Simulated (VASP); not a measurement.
# LiGa (R-3m) in VASP: further runs

LiGa is run at these levels: PBEsol; tasks: single point.

All numbers are computed with VASP 6.6.1; they aren't measurements. Logs are shortened: lines on timing, memory, paths and dates and some standing lists are left out, and cuts for length are marked.

### Step 1. The cell of the first run

The structure is trigonal, space group R-3m (No. 166). Conventional cell: a = 4.406 Å, b = 4.406 Å, c = 10.471 Å, α = 90.00°, β = 90.00°, γ = 120.00°. Li (site symmetry 3m) has 10 Ga at 2.62 to 3.08 Å and 4 Li at 2.62 to 2.69 Å within 3.5 Å. Within 3.5 Å of Ga (site symmetry 3m) lie 10 Li at 2.62 to 3.08 Å and 4 Ga at 2.62 to 2.69 Å.

### Step 2. Single point, PBEsol (equal xy, yz and zx shear strains of -2 %)

File INCAR:

```
ALGO = Normal
EDIFF = 1E-6
ENCUT = 520
GGA = PS
ISIF = 2
ISMEAR = -1
LASPH = T
LCHARG = T
LELF = T
LREAL = F
LVHAR = T
LWAVE = F
NBANDS = 24
NELM = 100
PREC = Accurate
SIGMA = 0.05
```

File KPOINTS:

```
k-points
0
Gamma
  12 12 12
```

File POSCAR:

```
LiGa
1.0
   -0.0616900000      3.0536550000      3.0536550000
    3.0536550000     -0.0616900000      3.0536550000
    3.0536550000      3.0536550000     -0.0616900000
Li Ga
2 2
Direct
    0.0000000000      0.0000000000      0.0000000000
    0.2500000000      0.2500000000      0.2500000000
    0.5000000000      0.5000000000      0.5000000000
    0.7500000000      0.7500000000      0.7500000000
```

Potentials or basis: VASP PAW PBE potentials, release 64 (Li_sv, Ga_d).

Run with:

```console
$ cat potpaw_PBE.64/Li_sv/POTCAR potpaw_PBE.64/Ga_d/POTCAR > POTCAR
$ mpirun -np 1 vasp_std > vasp.out
```

OUTCAR:

```text
EDIFF = 1E-6
   ENCUT = 520
   GGA = PS
   ISIF = 2
   ISMEAR = -1
   LASPH = T
   LREAL = F
   NELM = 100
   PREC = Accurate

 ion  position               nearest neighbor table
   1  0.000  0.000  0.000-   4 2.62   4 2.69   4 2.69   4 2.69
   2  0.250  0.250  0.250-   3 2.62   3 2.69   3 2.69   3 2.69
   3  0.500  0.500  0.500-   2 2.62   4 2.62   2 2.69   4 2.69   2 2.69   2 2.69   4 2.69   4 2.69

   4  0.750  0.750  0.750-   1 2.62   3 2.62   3 2.69   1 2.69   3 2.69   3 2.69   1 2.69   1 2.69

  LATTYP: Found a trigonal (rhomboedric) cell.
 ALAT       =     4.3189609137
 COS(alpha) =     0.4797000918

  Lattice vectors:

 A1 = (  -0.0616900000,   3.0536550000,   3.0536550000)
 A2 = (   3.0536550000,  -0.0616900000,   3.0536550000)
 A3 = (   3.0536550000,   3.0536550000,  -0.0616900000)

Analysis of symmetry for initial positions (statically):
=====================================================================
 Subroutine PRICEL returns:
 Original cell was already a primitive cell.

 Routine SETGRP: Setting up the symmetry group for a
 trigonal (rhombohedral) supercell.

 Subroutine GETGRP returns: Found 12 space group operations
 (whereof  6 operations were pure point group operations)
 out of a pool of 12 trial point group operations.

The static configuration has the point symmetry C_3v.
 The point group associated with its full space group is D_3d.

Analysis of symmetry for dynamics (positions and initial velocities):
=====================================================================
 Subroutine PRICEL returns:
 Original cell was already a primitive cell.

 Routine SETGRP: Setting up the symmetry group for a
 trigonal (rhombohedral) supercell.

 Subroutine GETGRP returns: Found 12 space group operations
 (whereof  6 operations were pure point group operations)
 out of a pool of 12 trial point group operations.

The dynamic configuration has the point symmetry C_3v.
 The point group associated with its full space group is D_3d.

 Subroutine INISYM returns: Found 12 space group operations
 (whereof  6 operations are pure point group operations),
 and found     1 'primitive' translations

----------------------------------------------------------------------------------------

                                     Primitive cell

  volume of cell :      58.6750

  direct lattice vectors                    reciprocal lattice vectors
    -0.061690000  3.053655000  3.053655000    -0.158858155  0.162133581  0.162133581
     3.053655000 -0.061690000  3.053655000     0.162133581 -0.158858155  0.162133581
     3.053655000  3.053655000 -0.061690000     0.162133581  0.162133581 -0.158858155

  length of vectors
     4.318960914  4.318960914  4.318960914     0.278945352  0.278945352  0.278945352

  position of ions in fractional coordinates (direct lattice)
     0.000000000  0.000000000  0.000000000
     0.250000000  0.250000000  0.250000000
     0.500000000  0.500000000  0.500000000
     0.750000000  0.750000000  0.750000000

  ion indices of the primitive-cell ions
   primitive index   ion index
                 1           1
                 2           2
                 3           3
                 4           4

----------------------------------------------------------------------------------------

 KPOINTS: k-points

Automatic generation of k-mesh.
 Grid dimensions read from file:
 generate k-points for:   12   12   12

 Generating k-lattice:

  Cartesian coordinates                     Fractional coordinates (reciprocal lattice)
    -0.013238180  0.013511132  0.013511132     0.083333333  0.000000000  0.000000000
     0.013511132 -0.013238180  0.013511132     0.000000000  0.083333333  0.000000000
     0.013511132  0.013511132 -0.013238180     0.000000000  0.000000000  0.083333333

  Length of vectors
     0.023245446  0.023245446  0.023245446

  Shift w.r.t. Gamma in fractional coordinates (k-lattice)
     0.000000000  0.000000000  0.000000000

 Subroutine IBZKPT returns following result:
 ===========================================

 Found    189 irreducible k-points:

 Following reciprocal coordinates:
            Coordinates               Weight
  0.000000  0.000000  0.000000      1.000000
  0.083333 -0.000000 -0.000000      6.000000
  0.166667  0.000000  0.000000      6.000000
  0.250000  0.000000  0.000000      6.000000
  0.333333  0.000000  0.000000      6.000000
  0.416667  0.000000  0.000000      6.000000
[... 16 lines left out ...]
  0.500000  0.166667  0.000000     12.000000
 -0.416667  0.166667  0.000000     12.000000
 [... further k-points ...]
   k-points           NKPTS =    189   k-points in BZ     NKDIM =    189   number of bands    NBANDS=     24
   number of dos      NEDOS =    301   number of ions     NIONS =      4
   total plane-waves  NPLWV =  32768
   dimension x,y,z NGX =    32 NGY =   32 NGZ =   32
   dimension x,y,z NGXF=    64 NGYF=   64 NGZF=   64
   ions per type =               2   2
   NGX,Y,Z   is equivalent  to a cutoff of  12.32, 12.32, 12.32 a.u.
   NGXF,Y,Z  is equivalent  to a cutoff of  24.63, 24.63, 24.63 a.u.
 SYSTEM =  unknown system
   PREC   = accura    normal or accurate (medium, high low for compatibility)
   ISTART =      0    job   : 0-new  1-cont  2-samecut
   ICHARG =      2    charge: 1-file 2-atom 10-const
   ISPIN  =      1    spin polarized calculation?
   LNONCOLLINEAR =      F non collinear calculations
   LSORBIT =      F    spin-orbit coupling
   LASPH  =      T    aspherical Exc in radial PAW
   ENCUT  =  520.0 eV  38.22 Ry    6.18 a.u.   8.03  8.03  8.03*2*pi/ulx,y,z
   NELM   =    100;   NELMIN=  2; NELMDL= -5     # of ELM steps
   EDIFF  = 0.1E-05   stopping-criterion for ELM
   LREAL  =      F    real-space projection
   EDIFFG = 0.1E-04   stopping-criterion for IOM
   NSW    =      0    number of steps for IOM
   IBRION =     -1    ionic relax: 0-MD 1-quasi-New 2-CG
   NFREE  =      0    steps in history (QN), initial steepest desc. (CG)
   ISIF   =      2    stress and relaxation
   ISYM   =      2    0-nonsym 1-usesym 2-fastsym
   POTIM  = 0.5000    time-step for ionic-motion
   TEBEG  =    0.0;   TEEND  =   0.0 temperature during run
   PSTRESS=    0.0 pullay stress
   NELECT =      32.0000    total number of electrons
   NUPDOWN=      -1.0000    fix difference up-down
   EMIN   =  10.00;   EMAX   =-10.00  energy-range for DOS
   EFERMI =   0.00;   METHOD = LEGACY
   ISMEAR =    -1;   SIGMA  =   0.05  broadening in eV -4-tet -1-fermi 0-gaus
   EFERMI_NEDOS =   21; number of points for ismear=-14 and -15
   IALGO  =     38    algorithm
   IMIX   =      4    mixing-type and parameters
     AMIX     =   0.40;   BMIX     =  1.00
     AMIX_MAG =   1.60;   BMIX_MAG =  1.00
  volume/ion in A,a.u.               =      14.67        98.99
  Fermi-wavevector in a.u.,A,eV,Ry     =   1.337541  2.527586 24.341040  1.789016
  Thomas-Fermi vector in A             =   2.466082
   LORBIT       =      0    0 simple, 1 ext, 2 COOP (PROOUT), +10 PAW based schemes
   GGA     = PS    functional components
   LHFCALC =     F    Hartree Fock is set to
   AEXX    =    0.0000 exact exchange contribution
   IVDW    =     0    specifies the selected vdW correction
   LEPSILON=     F    determine dielectric tensor
   LRPA    =     F    only Hartree local field effects (RPA)
 non-spin polarized calculation
  energy-cutoff  :      520.00
  volume of cell :       58.68
 maximum number of plane-waves:      1603
   NGX = 17   NGY = 17   NGZ = 17

 number of electron      31.9999996 magnetization

 Free energy of the ion-electron system (eV)
  ---------------------------------------------------
  ext. energy  EPLUGINS =         0.00000000
  ---------------------------------------------------
  free energy    TOTEN  =       -11.99840079 eV

  energy without entropy =      -11.99373098  energy(sigma->0) =      -11.99606589

 E-fermi :   5.4181     XC(G=0): -10.2491

 val. band max:        5.4075740298   @ k =   0.2500   0.1667   0.1667
 cond. band min:       5.4217181537   @ k =  -0.4167  -0.4167   0.2500
 fundamental gap:      0.0141441238
 Fermi energy:         5.4180990049

 k-point     1 :       0.0000    0.0000    0.0000
  band No.  band energies     occupation
      1     -41.2280      2.00000
      2     -41.1714      2.00000
      3     -10.1546      2.00000
      4     -10.1223      2.00000
      5     -10.1223      2.00000
      6     -10.1094      2.00000
[... 16 lines left out ...]
     23       9.7129      0.00000
     24      10.8136      0.00000

 k-point     2 :       0.0833   -0.0000   -0.0000
  band No.  band energies     occupation
      1     -41.2273      2.00000
      2     -41.1720      2.00000
      3     -10.1585      2.00000
      4     -10.1318      2.00000
      5     -10.1220      2.00000
      6     -10.1023      2.00000
[... 16 lines left out ...]
     23       9.8282      0.00000
     24      11.0044      0.00000

 k-point     3 :       0.1667    0.0000    0.0000
  band No.  band energies     occupation
      1     -41.2253      2.00000
      2     -41.1739      2.00000
      3     -10.1651      2.00000
      4     -10.1423      2.00000
      5     -10.1202      2.00000
      6     -10.0886      2.00000
[... 16 lines left out ...]
     23      10.0733      0.00000
     24      11.7376      0.00000

 k-point     4 :       0.2500    0.0000    0.0000
  band No.  band energies     occupation
      1     -41.2223      2.00000
      2     -41.1769      2.00000
      3     -10.1695      2.00000
      4     -10.1485      2.00000
      5     -10.1177      2.00000
      6     -10.0763      2.00000
[... 16 lines left out ...]
     23      10.7591      0.00000
     24      13.1753      0.00000

 k-point     5 :       0.3333    0.0000    0.0000
  band No.  band energies     occupation
      1     -41.2188      2.00000
      2     -41.1803      2.00000
      3     -10.1707      2.00000
      4     -10.1505      2.00000
      5     -10.1157      2.00000
      6     -10.0738      2.00000
[... 16 lines left out ...]
     23      11.9201      0.00000
     24      15.0798      0.00000

 k-point     6 :       0.4167    0.0000    0.0000
  band No.  band energies     occupation
      1     -41.2158      2.00000
      2     -41.1832      2.00000
      3     -10.1701      2.00000
      4     -10.1500      2.00000
      5     -10.1147      2.00000
      6     -10.0753      2.00000
[... 16 lines left out ...]
     23      12.9967      0.00000
     24      14.8586      0.00000
[... 379 lines left out ...]
 k-point    21 :       0.3333    0.1667   -0.0000
  band No.  band energies     occupation
      1     -41.2185      2.00000
      2     -41.1806      2.00000
      3     -10.1714      2.00000
      4     -10.1562      2.00000
      5     -10.1243      2.00000
      6     -10.0665      2.00000
[... 16 lines left out ...]
     23      12.3438      0.00000
     24      14.0990      0.00000

 k-point    22 :       0.4167    0.1667    0.0000
  band No.  band energies     occupation
      1     -41.2150      2.00000
      2     -41.1840      2.00000
      3     -10.1754      2.00000
      4     -10.1606      2.00000
      5     -10.1148      2.00000
      6     -10.0569      2.00000
[... 16 lines left out ...]
     23      13.5415      0.00000
     24      14.8353      0.00000

 k-point    23 :       0.5000    0.1667    0.0000
  band No.  band energies     occupation
      1     -41.2125      2.00000
      2     -41.1864      2.00000
      3     -10.1787      2.00000
      4     -10.1638      2.00000
      5     -10.1050      2.00000
      6     -10.0497      2.00000
[... 16 lines left out ...]
     23      13.7505      0.00000
     24      14.5698      0.00000

 k-point    24 :      -0.4167    0.1667    0.0000
  band No.  band energies     occupation
      1     -41.2124      2.00000
      2     -41.1865      2.00000
      3     -10.1811      2.00000
      4     -10.1653      2.00000
      5     -10.0968      2.00000
      6     -10.0542      2.00000
[... 16 lines left out ...]
     23      12.9705      0.00000
     24      15.4125      0.00000

 [... further k-points ...]

------------------------ aborting loop because EDIFF is reached ----------------------------------------

  FORCE on cell =-STRESS in cart. coord.  units (eV):
  Direction    XX          YY          ZZ          XY          YZ          ZX
  --------------------------------------------------------------------------------------
  -------------------------------------------------------------------------------------
  Total       -0.0788260     -0.0788260     -0.0788260      0.3976825      0.3976825      0.3976825
  in kB       -2.1524183     -2.1524183     -2.1524183     10.8591033     10.8591033     10.8591033
  external PRESSURE =      -2.1524183 kB  Pullay stress =       0.0000000 kB

 VOLUME and BASIS-vectors are now :
 -----------------------------------------------------------------------------
  energy-cutoff  :      520.00
  volume of cell :       58.68
      direct lattice vectors                 reciprocal lattice vectors
    -0.061690000  3.053655000  3.053655000    -0.158858155  0.162133581  0.162133581
     3.053655000 -0.061690000  3.053655000     0.162133581 -0.158858155  0.162133581
     3.053655000  3.053655000 -0.061690000     0.162133581  0.162133581 -0.158858155

 POSITION                                       TOTAL-FORCE (eV/Angst)
 -----------------------------------------------------------------------------------
      0.00000      0.00000      0.00000         0.001988      0.001988      0.001988
      1.51140      1.51140      1.51141        -0.001988     -0.001988     -0.001988
      3.02281      3.02281      3.02281         0.018169      0.018169      0.018169
      4.53422      4.53422      4.53422        -0.018169     -0.018169     -0.018169
 -----------------------------------------------------------------------------------
    total drift:                               -0.000000     -0.000000      0.000000

  FREE ENERGIE OF THE ION-ELECTRON SYSTEM (eV)
  ---------------------------------------------------
  free  energy   TOTEN  =       -11.9984007934 eV

  energy  without entropy=      -11.9937309840  energy(sigma->0) =      -11.99606589
```

Run time: 4.1 min. Hardware: 1 thread of Intel Xeon 8259CL, shared host; peak memory 0.34 GiB.

What came out:

| Property | Result |
| --- | --- |
| Free energy | -11.9984 eV |
| Largest force | 0.031 eV/Å |
| Band gap on the k mesh | zero (bands 16 and 17 overlap by 0.79 eV) |

Forces in eV/Å, atoms in the order of the input:
```
Li   0.002  0.002  0.002
Li  -0.002 -0.002 -0.002
Ga   0.018  0.018  0.018
Ga  -0.018 -0.018 -0.018
```

Caveat: the cell differs from its parent crystal (equal xy, yz and zx shear strains of -2 %); the cutoff is under 1.25 times the usual one of these potentials, so pressure, stress and relaxed cells hold a basis-set (Pulay) error; the PAW data sets were made with another functional, which shifts forces and pressure a little.

### Step 3. Single point, PBEsol (equal xy, yz and zx shear strains of -1 %)

File INCAR:

```
SYSTEM = LiGa
PREC = Accurate
ENCUT = 520
EDIFF = 1E-6
ISMEAR = -1
SIGMA = 0.05
LREAL = .False.
LASPH = .True.
NELM = 80
ALGO = Normal
ISIF = 2
LWAVE = .False.
LCHARG = .False.
GGA = PS
NBANDS = 24
```

File KPOINTS:

```
Automatic mesh
0
Gamma
  12 12 12
  0 0 0
```

File POSCAR:

```
LiGa
1.0
   -0.0308450000      3.0690775000      3.0690775000
    3.0690775000     -0.0308450000      3.0690775000
    3.0690775000      3.0690775000     -0.0308450000
Li Ga
2 2
Direct
    0.0000000000      0.0000000000      0.0000000000
    0.2500000000      0.2500000000      0.2500000000
    0.5000000000      0.5000000000      0.5000000000
    0.7500000000      0.7500000000      0.7500000000
```

Potentials or basis: VASP PAW PBE potentials, release 64 (Li_sv, Ga_d).

Run with:

```console
$ cat potpaw_PBE.64/Li_sv/POTCAR potpaw_PBE.64/Ga_d/POTCAR > POTCAR
$ mpirun -np 1 vasp_std > vasp.out
```

OUTCAR:

```text
SYSTEM = LiGa
   PREC = Accurate
   ENCUT = 520
   EDIFF = 1E-6
   ISMEAR = -1
   LREAL = .False.
   LASPH = .True.
   NELM = 80
   ISIF = 2
   GGA = PS

 ion  position               nearest neighbor table
   1  0.000  0.000  0.000-   4 2.64   4 2.68   4 2.68   4 2.68
   2  0.250  0.250  0.250-   3 2.64   3 2.68   3 2.68   3 2.68
   3  0.500  0.500  0.500-   2 2.64   4 2.64   2 2.68   2 2.68   2 2.68   4 2.68   4 2.68   4 2.68

   4  0.750  0.750  0.750-   1 2.64   3 2.64   3 2.68   3 2.68   3 2.68   1 2.68   1 2.68   1 2.68

  LATTYP: Found a trigonal (rhomboedric) cell.
 ALAT       =     4.3404406246
 COS(alpha) =     0.4899250057

  Lattice vectors:

 A1 = (  -0.0308450000,   3.0690775000,   3.0690775000)
 A2 = (   3.0690775000,  -0.0308450000,   3.0690775000)
 A3 = (   3.0690775000,   3.0690775000,  -0.0308450000)

Analysis of symmetry for initial positions (statically):
=====================================================================
 Subroutine PRICEL returns:
 Original cell was already a primitive cell.

 Routine SETGRP: Setting up the symmetry group for a
 trigonal (rhombohedral) supercell.
[... 171 lines left out ...]

 E-fermi :   5.4535     XC(G=0): -10.2481

 val. band max:        5.4520582121   @ k =   0.2500   0.1667   0.1667
 cond. band min:       5.4627276212   @ k =   0.4167  -0.0000  -0.0000
 fundamental gap:      0.0106694091
 Fermi energy:         5.4534748818

 k-point     1 :       0.0000    0.0000    0.0000
  band No.  band energies     occupation
      1     -41.2344      2.00000
      2     -41.1780      2.00000
      3     -10.1418      2.00000
      4     -10.1258      2.00000
      5     -10.1258      2.00000
      6     -10.1075      2.00000
[... 637 lines left out ...]
     23      12.8935      0.00000
     24      15.5700      0.00000

 [... further k-points ...]

------------------------ aborting loop because EDIFF is reached ----------------------------------------

  FORCE on cell =-STRESS in cart. coord.  units (eV):
  Direction    XX          YY          ZZ          XY          YZ          ZX
  --------------------------------------------------------------------------------------
  -------------------------------------------------------------------------------------
  Total       -0.1043760     -0.1043760     -0.1043760      0.1740410      0.1740410      0.1740410
  in kB       -2.8494396     -2.8494396     -2.8494396      4.7512784      4.7512784      4.7512784
  external PRESSURE =      -2.8494396 kB  Pullay stress =       0.0000000 kB

 VOLUME and BASIS-vectors are now :
 -----------------------------------------------------------------------------
  energy-cutoff  :      520.00
  volume of cell :       58.69
      direct lattice vectors                 reciprocal lattice vectors
    -0.030845000  3.069077500  3.069077500    -0.160479737  0.162108973  0.162108973
     3.069077500 -0.030845000  3.069077500     0.162108973 -0.160479737  0.162108973
     3.069077500  3.069077500 -0.030845000     0.162108973  0.162108973 -0.160479737

 POSITION                                       TOTAL-FORCE (eV/Angst)
 -----------------------------------------------------------------------------------
      0.00000      0.00000      0.00000         0.000265      0.000265      0.000265
      1.52683      1.52683      1.52683        -0.000265     -0.000265     -0.000265
      3.05366      3.05366      3.05366         0.005636      0.005636      0.005636
      4.58048      4.58048      4.58048        -0.005636     -0.005636     -0.005636
 -----------------------------------------------------------------------------------
    total drift:                               -0.000000     -0.000000      0.000000

  FREE ENERGIE OF THE ION-ELECTRON SYSTEM (eV)
  ---------------------------------------------------
  free  energy   TOTEN  =       -12.0068866198 eV

  energy  without entropy=      -12.0015034461  energy(sigma->0) =      -12.00419503
```

Run time: 4.8 min. Hardware: 1 thread of Intel Xeon 8259CL, shared host; peak memory 0.34 GiB.

What came out:

```
Free energy            : -12.0069 eV
Largest force          : 0.010 eV/Å
Band gap on the k mesh : zero (bands 16 and 17 overlap by 0.71 eV)
```

Forces on the atoms (eV/Å):
```
Li   0.000  0.000  0.000
Li   0.000  0.000  0.000
Ga   0.006  0.006  0.006
Ga  -0.006 -0.006 -0.006
```

Caveat: the cell differs from its parent crystal (equal xy, yz and zx shear strains of -1 %); the cutoff is under 1.25 times the usual one of these potentials, so pressure, stress and relaxed cells hold a basis-set (Pulay) error; the PAW data sets were made with another functional, which shifts forces and pressure a little.

(Part 1 of 2 ends here.)

The gap in the log of VASP goes by the Fermi energy; the results here count the filled bands.